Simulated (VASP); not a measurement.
# Cl on the Cs site in Cs2LiYCl6, part 2 of 3

Wanted: what Cl on the Cs site costs in Cs2LiYCl6 and how the lattice relaxes round it. The start is a cell from a database of measured crystal structures.

VASP 6.6.1, plane waves and PAW; the level of theory is named at each step.

So far. Step 7 (Reference Cs): The run ended after 5 ionic steps, 0.016 eV below its first step, once forces and stress met EDIFFG = -0.02. Step 7 (Reference Cs): Energy at zero smearing: -0.97805 eV.

### Step 8. The defect cell

This step: LDA; plane waves and PAW (Cl, Cs_sv, Y_sv, Li) (VASP 6.6.1).

System of this step: Cs15Li8Y8Cl49. The cell holds 80 atoms: 49 Cl, 15 Cs, 8 Y and 8 Li. Its edges and angles: a = 14.329 Å, b = 14.329 Å, c = 14.329 Å, α = 60.0°, β = 60.0°, γ = 60.0°. It derives from Cs2LiYCl6. Nearest the centre at fractional (0.375, 0.375, 0.375): Cl1 at 0.02 Å, Cl3 at 3.58 Å, Cl30 at 3.58 Å, Cl14 at 3.58 Å, Cl20 at 3.58 Å, Cl12 at 3.58 Å, Cl38 at 3.58 Å, Cl35 at 3.58 Å.

Atoms within 3.3 Å of the defect's centre start slightly displaced, with symmetry off, so that a distortion can develop. The atoms relax at the host's fixed cell.

Input file INCAR:

```
SYSTEM = Cs15Li8Y8Cl49
PREC = Normal
ENCUT = 300
EDIFF = 1E-05
NELM = 120
ISMEAR = 0
SIGMA = 0.05
LREAL = Auto
ALGO = Fast
GGA = CA
LORBIT = 11
LWAVE = True
LCHARG = .TRUE.
IBRION = 2
NSW = 50
ISIF = 2
EDIFFG = -0.03
POTIM = 0.4
MAXMIX = 40
ISYM = 0
```

Input file POSCAR:

```
Cs15Li8Y8Cl49
1.0
    0.0000000000     10.1317993904     10.1317993904
   10.1317993904      0.0000000000     10.1317993904
   10.1317993904     10.1317993904      0.0000000000
Cl Cs Y Li
49 15 8 8
Direct
    0.3755664200      0.3763298600      0.3740424200
    0.3725490500      0.3725490500      0.1274509500
    0.3725490500      0.3725490500      0.6274509500
    0.3725490500      0.8725490500      0.1274509500
    0.3725490500      0.8725490500      0.6274509500
    0.8725490500      0.3725490500      0.1274509500
    0.8725490500      0.3725490500      0.6274509500
    0.8725490500      0.8725490500      0.1274509500
    0.8725490500      0.8725490500      0.6274509500
    0.1274509500      0.1274509500      0.3725490500
    0.1274509500      0.1274509500      0.8725490500
    0.1274509500      0.6274509500      0.3725490500
    0.1274509500      0.6274509500      0.8725490500
    0.6274509500      0.1274509500      0.3725490500
    0.6274509500      0.1274509500      0.8725490500
    0.6274509500      0.6274509500      0.3725490500
    0.6274509500      0.6274509500      0.8725490500
    0.3725490500      0.1274509500      0.3725490500
    0.3725490500      0.1274509500      0.8725490500
    0.3725490500      0.6274509500      0.3725490500
    0.3725490500      0.6274509500      0.8725490500
    0.8725490500      0.1274509500      0.3725490500
    0.8725490500      0.1274509500      0.8725490500
    0.8725490500      0.6274509500      0.3725490500
    0.8725490500      0.6274509500      0.8725490500
    0.1274509500      0.3725490500      0.3725490500
    0.1274509500      0.3725490500      0.8725490500
    0.1274509500      0.8725490500      0.3725490500
    0.1274509500      0.8725490500      0.8725490500
    0.6274509500      0.3725490500      0.3725490500
    0.6274509500      0.3725490500      0.8725490500
    0.6274509500      0.8725490500      0.3725490500
    0.6274509500      0.8725490500      0.8725490500
    0.1274509500      0.3725490500      0.1274509500
    0.1274509500      0.3725490500      0.6274509500
    0.1274509500      0.8725490500      0.1274509500
    0.1274509500      0.8725490500      0.6274509500
    0.6274509500      0.3725490500      0.1274509500
    0.6274509500      0.3725490500      0.6274509500
    0.6274509500      0.8725490500      0.1274509500
    0.6274509500      0.8725490500      0.6274509500
    0.3725490500      0.1274509500      0.1274509500
    0.3725490500      0.1274509500      0.6274509500
    0.3725490500      0.6274509500      0.1274509500
    0.3725490500      0.6274509500      0.6274509500
    0.8725490500      0.1274509500      0.1274509500
    0.8725490500      0.1274509500      0.6274509500
    0.8725490500      0.6274509500      0.1274509500
    0.8725490500      0.6274509500      0.6274509500
    0.3750000000      0.3750000000      0.8750000000
    0.3750000000      0.8750000000      0.3750000000
    0.3750000000      0.8750000000      0.8750000000
    0.8750000000      0.3750000000      0.3750000000
    0.8750000000      0.3750000000      0.8750000000
    0.8750000000      0.8750000000      0.3750000000
    0.8750000000      0.8750000000      0.8750000000
    0.1250000000      0.1250000000      0.1250000000
    0.1250000000      0.1250000000      0.6250000000
    0.1250000000      0.6250000000      0.1250000000
    0.1250000000      0.6250000000      0.6250000000
    0.6250000000      0.1250000000      0.1250000000
    0.6250000000      0.1250000000      0.6250000000
    0.6250000000      0.6250000000      0.1250000000
    0.6250000000      0.6250000000      0.6250000000
    0.0000000000      0.0000000000      0.0000000000
    0.0000000000      0.0000000000      0.5000000000
    0.0000000000      0.5000000000      0.0000000000
    0.0000000000      0.5000000000      0.5000000000
    0.5000000000      0.0000000000      0.0000000000
    0.5000000000      0.0000000000      0.5000000000
    0.5000000000      0.5000000000      0.0000000000
    0.5000000000      0.5000000000      0.5000000000
    0.2500000000      0.2500000000      0.2500000000
    0.2500000000      0.2500000000      0.7500000000
    0.2500000000      0.7500000000      0.2500000000
    0.2500000000      0.7500000000      0.7500000000
    0.7500000000      0.2500000000      0.2500000000
    0.7500000000      0.2500000000      0.7500000000
    0.7500000000      0.7500000000      0.2500000000
    0.7500000000      0.7500000000      0.7500000000
```

Input file KPOINTS:

```
Automatic mesh
0
Gamma
1 1 1
0 0 0
```

PAW data sets: Cl, Cs_sv, Y_sv and Li (LDA family, release 64).

The run is started by

```
> export OMP_NUM_THREADS=5
> mpirun -np 1 vasp_gam
```

It took 9.5 min on 1 × NVIDIA H100 80GB HBM3, 81559 MiB with 1 MPI rank of AMD EPYC 7R13 (Zen 3), card shared with another run, shared host; peak memory 2 GiB.

Step by step:

```
step  energy less that of the first step (eV)  largest force (eV/Å)
   1                                   0.0000                0.3020
   2                                  -0.0157                0.1742
   3                                  -0.0247                0.0911
   4                                  -0.0251                0.1014
   5                                  -0.0347                0.0797
   6                                  -0.0463                0.0524
   7                                  -0.0478                0.1543
   8                                  -0.0508                0.1072
   9                                  -0.0561                0.0420
  10                                  -0.0561                0.0323
  11                                  -0.0569                0.0189
```

The atoms that moved most (Å):

```
atom      dx      dy      dz  length
 Y70   0.032  -0.032   0.032   0.056
 Y68  -0.032   0.032   0.031   0.055
 Y72  -0.031  -0.031  -0.032   0.054
 Y71   0.031   0.031  -0.032   0.054
Cl18  -0.025  -0.018  -0.024   0.039
Cl43   0.018   0.025  -0.024   0.039
Cl26  -0.018  -0.024  -0.024   0.038
Cl35   0.024   0.018  -0.024   0.038
```

Numbers from this step:

```
electronic cycles       : 112
electrons               : 574
free energy (TOTEN)     : -365.3582 eV
energy at zero smearing : -365.3098 eV
Fermi energy            : 0.2167 eV
```

Valence density in the ac plane at fractional y = 0.375, through the centre, with atoms of Cl and Cs within 0.45 Å of it. It is the smooth field of the valence electrons, not physical close to the nuclei.

Ten even steps from '0' (-0.7 e/Å³) to '9' (1.7 e/Å³), each cell a mean:
```
333443333222333444333222333443333222333444333222
334688754322335776764332334688754322335776764332
334697488533334762047633334697488533334762047633
323368889743323466446753323368889743333466446753
322233566543322334566643322233566543322334566643
323333333333322333333333322222333333222223333333
333444333222333444333222333343333222333343332222
334799864332334798864322334688864322334788754322
334696389533334795488533334697388533334796488533
333358889743223358899643333468889743323468889743
333333455433222233455443333333455543322233455543
333333333332222222233333333333333333333333333333
333343332222233333332222233343333222333444333222
334688753322234688754322234688754322335776764332
334696588432233697488533233698488533334762047633
333469789743223358889743223358879843333466446753
322334566543322233455543322233566543322334566643
322223333333222222233333222222333333322223333333
333343333222333333332222233343333222333443332222
334688864322334788753322234688864332334788754322
334697388533334795497433333698479533334796488533
333458889743323468889643333358889843323468889743
333333455543322334566543333333456543322233455543
333333333333323333333333333333333333333333333333
```
Columns run along a (14.3 Å), rows up along c (14.3 Å). Atoms in or near the plane, at fractional coordinates: Cl at (0.38, 0.37), Cl at (0.37, 0.13), Cl at (0.37, 0.63), Cl at (0.87, 0.13), Cl at (0.87, 0.63), Cl at (0.13, 0.37), Cl at (0.13, 0.87), Cl at (0.63, 0.37), Cl at (0.63, 0.87), Cl at (0.13, 0.13), Cl at (0.13, 0.63), Cl at (0.63, 0.13), Cl at (0.63, 0.63), Cs at (0.38, 0.87) and more.

The run ended after 11 ionic steps, 0.057 eV below its first step, once the forces on the free atoms met EDIFFG = -0.03.

The 12 first neighbours (Cl) lie 3.58 Å from the site in the perfect crystal and 3.62 Å on average after the relaxation (+0.9 %).

Levels at the Fermi energy are partly filled: the carrier is shared among close levels or spread over a band.

### Step 9. Relaxing the defect

This cell carries charge +2, set by NELECT and balanced by a uniform background.

Edit INCAR of step 8 so:

```diff
@@ -10,5 +10,6 @@
 GGA = CA
+NELECT = 572
 LORBIT = 11
 LWAVE = True
-LCHARG = .TRUE.
+LCHARG = .FALSE.
 IBRION = 2
```

Edit POSCAR of step 8 so:

```diff
@@ -8,3 +8,3 @@
 Direct
-    0.3755664200      0.3763298600      0.3740424200
+    0.3761939700      0.3747844500      0.3762388200
     0.3725490500      0.3725490500      0.1274509500
```

KPOINTS is that of step 8.

Elapsed: 40 min, on 1 × NVIDIA H100 80GB HBM3, 81559 MiB with 1 MPI rank; peak memory 2 GiB.

The steps of the relaxation (22 of 50):

```
step  energy less that of the first step (eV)  largest force (eV/Å)
   1                                   0.0000                0.1843
   3                                  -0.0131                0.0540
   6                                  -0.0203                0.0553
   8                                  -0.0249                0.0573
  10                                  -0.0272                0.0361
  13                                  -0.0290                0.0431
  15                                  -0.0316                0.0594
  17                                  -0.0317                0.0634
  20                                  -0.0340                0.1006
  22                                  -0.0342                0.0859
  24                                  -0.0342                0.0834
  27                                  -0.0464                0.1790
  29                                  -0.0880                0.2640
  31                                  -0.0894                0.2441
  34                                  -0.0951                0.2244
  36                                  -0.1111                0.2274
  38                                  -0.1473                0.2245
  41                                  -0.2008                0.2744
  43                                  -0.2722                0.4679
  45                                  -0.3011                0.3783
  48                                  -0.3332                1.9343
  50                                  -0.4255                1.4850
```

The atoms that moved most (Å):

```
atom      dx      dy      dz  length
 Cl1   0.471   1.334   0.366   1.461
 Cl3  -0.206  -0.187  -0.064   0.285
 Y72   0.095  -0.122   0.125   0.198
Cl30  -0.062  -0.125  -0.135   0.194
Li74  -0.057  -0.063  -0.171   0.191
Cl39  -0.080  -0.135  -0.087   0.179
Li77  -0.156  -0.063  -0.057   0.177
Cl20   0.114  -0.035   0.113   0.164
```

The run used up its steps with a largest force of 1.49 eV/Å at its last finished step, so it is continued.

### Step 10. Going on with the relaxation

The relaxation goes on from its last finished geometry.

This cell carries charge +2, set by NELECT and balanced by a uniform background.

Edit INCAR of step 9 so:

```diff
@@ -18,3 +18,3 @@
 EDIFFG = -0.03
-POTIM = 0.4
+POTIM = 0.25
 MAXMIX = 40
```

Input file POSCAR:

```
Cs15Li8Y8Cl49
1.0
    0.0000000000     10.1317993904     10.1317993904
   10.1317993904      0.0000000000     10.1317993904
   10.1317993904     10.1317993904      0.0000000000
Cl Cs Y Li
49 15 8 8
Direct
    0.4368140645      0.3502536696      0.4472759750
    0.3703857634      0.3717429467      0.1271394743
    0.3703770163      0.3684080014      0.6112142100
    0.3744690649      0.8724544068      0.1262940924
    0.3757243225      0.8721559359      0.6246897801
    0.8659825729      0.3771579074      0.1321380603
    0.8704741259      0.3761136485      0.6253870956
    0.8724589098      0.8717411093      0.1272795774
    0.8724510619      0.8727072888      0.6267041169
    0.1260919809      0.1275878661      0.3734029724
    0.1253117596      0.1266815773      0.8715097139
    0.1267118200      0.6300371643      0.3705433482
    0.1279200170      0.6263242364      0.8722801599
    0.6295331580      0.1270554821      0.3707797582
    0.6261438824      0.1284878066      0.8720362288
    0.6329017139      0.6244355805      0.3665207157
    0.6280803753      0.6275502900      0.8691812228
    0.3701329535      0.1293659895      0.3700694514
    0.3764031009      0.1337433043      0.8651557377
    0.3707363153      0.6404023350      0.3708685677
    0.3761811843      0.6247750233      0.8709625134
    0.8657116680      0.1331842002      0.3763811542
    0.8719486687      0.1275557753      0.8719589044
    0.8711948402      0.6244881600      0.3763882345
    0.8726963951      0.6265403344      0.8726356631
    0.1271717999      0.3717603037      0.3701871061
    0.1329422569      0.3771941465      0.8652370653
    0.1264150625      0.8723720696      0.3743735207
    0.1273007576      0.8717569768      0.8724611936
    0.6177031389      0.3689713509      0.3699930810
    0.6253295206      0.3761804896      0.8704422400
    0.6246869383      0.8720381717      0.3756301480
    0.6266702516      0.8727430131      0.8724308083
    0.1263557923      0.3737719654      0.1262734105
    0.1304056577      0.3720715896      0.6252987226
    0.1263161867      0.8727633115      0.1262689525
    0.1271497805      0.8724226554      0.6268927537
    0.6251365760      0.3720722630      0.1306637049
    0.6204407986      0.3709617591      0.6211393118
    0.6267758245      0.8724283092      0.1272239567
    0.6269498932      0.8711558303      0.6270957774
    0.3733664528      0.1276245496      0.1260961746
    0.3708750530      0.1269201163      0.6296473524
    0.3707475498      0.6296023307      0.1267591695
    0.3667775266      0.6233916953      0.6327724630
    0.8716153252      0.1267849520      0.1252076101
    0.8720514398      0.1284215427      0.6261922396
    0.8723327942      0.6263875168      0.1278328961
    0.8691191592      0.6275883864      0.6282553263
    0.3740995677      0.3741837218      0.8808826899
    0.3735717191      0.8766519679      0.3736044822
    0.3731852969      0.8764800618      0.8742707063
    0.8804684784      0.3741766458      0.3740333403
    0.8756175164      0.3732169770      0.8755596799
    0.8744227618      0.8763306689      0.3731677274
    0.8755154826      0.8748024378      0.8755127470
    0.1241611151      0.1247815996      0.1242314372
    0.1236105795      0.1230764920      0.6274508710
    0.1232547665      0.6278951261      0.1233630706
    0.1153072070      0.6318438880      0.6255625316
    0.6274256321      0.1231231310      0.1235774134
    0.6300674744      0.1136346120      0.6295072013
    0.6257273959      0.6313455088      0.1156590006
    0.6251187787      0.6262876680      0.6250542517
    0.9993580324      0.9978600132      0.9994501281
    0.9997501861      0.9998726946      0.5000713836
    0.9993636594      0.5013918205      0.9996826214
    0.0036649099      0.4996513247      0.4982097914
    0.5002238086      0.9997726133      0.9998038418
    0.4981784672      0.0032752678      0.4981239644
    0.4984359399      0.4994351585      0.0035789724
    0.4954792853      0.5168472995      0.4925086747
    0.2511745150      0.2499995339      0.2511837574
    0.2412952521      0.2418493035      0.7525181044
    0.2497487195      0.7457381829      0.2499616824
    0.2426063342      0.7548567010      0.7540862840
    0.7517689794      0.2426116873      0.2420318807
    0.7527810654      0.2448392513      0.7528134893
    0.7541756420      0.7548890058      0.2425222812
    0.7501631299      0.7507287511      0.7500830995
```

KPOINTS is that of step 9.

Elapsed: 42 min, on 1 × NVIDIA H100 80GB HBM3, 81559 MiB with 1 MPI rank; peak memory 2 GiB.

Step by step (22 of 50):

```
step  energy less that of the first step (eV)  largest force (eV/Å)
   1                                   0.0000                1.4742
   3                                  -0.4304                1.1868
   6                                  -0.6737                0.8556
   8                                  -0.7766                1.2904
  10                                  -0.8584                0.4861
  13                                  -0.9406                0.2874
  15                                  -0.9854                0.3930
  17                                  -1.0087                0.2757
  20                                  -1.0676                0.2198
  22                                  -1.0818                0.2074
  24                                  -1.0896                0.2414
  27                                  -1.1140                0.2953
  29                                  -1.1267                0.3579
  31                                  -1.1380                0.2107
  34                                  -1.1540                0.1340
  36                                  -1.1610                0.0895
  38                                  -1.1637                0.0564
  41                                  -1.1654                0.1150
  43                                  -1.1686                0.1578
  45                                  -1.1713                0.0486
  48                                  -1.1732                0.0853
  50                                  -1.1742                0.0451
```

The atoms that moved most (Å):

```
atom      dx      dy      dz  length
 Cl1   0.086  -0.811  -0.386   0.902
 Cl3  -0.376  -0.387   0.064   0.544
Cl30   0.041   0.202   0.284   0.351
Cl35   0.127   0.017  -0.200   0.237
 Cl6  -0.218   0.019   0.061   0.227
Cl16   0.168   0.079   0.084   0.204
Cl45  -0.126  -0.001  -0.148   0.195
 Y72  -0.157   0.066   0.085   0.190
```

The run used up its steps with a largest force of 0.05 eV/Å at its last finished step, short of the threshold. The session accepts it under a looser, picked bar, without proof that a minimum is near.

(Part 2 of 3 ends here.)

[Lines on the potential files, build, host, timing and source positions are cut from VASP's logs without a mark.]

[Logs are printed without paths, hosts, clocks, repeated set-up lines and the standing remarks that a program may print on its own settings, such as how far it seeks lower states.]

[Hosts, paths, dates, database ids (printed as entryN), source tags and the programs' standing remarks are cut or masked in the printed files.]

[Runs that stopped without an error message from VASP are left out.]

[In band tables of VASP the shares of atoms and orbitals are scaled to a sum of 1 inside the atoms' spheres.]
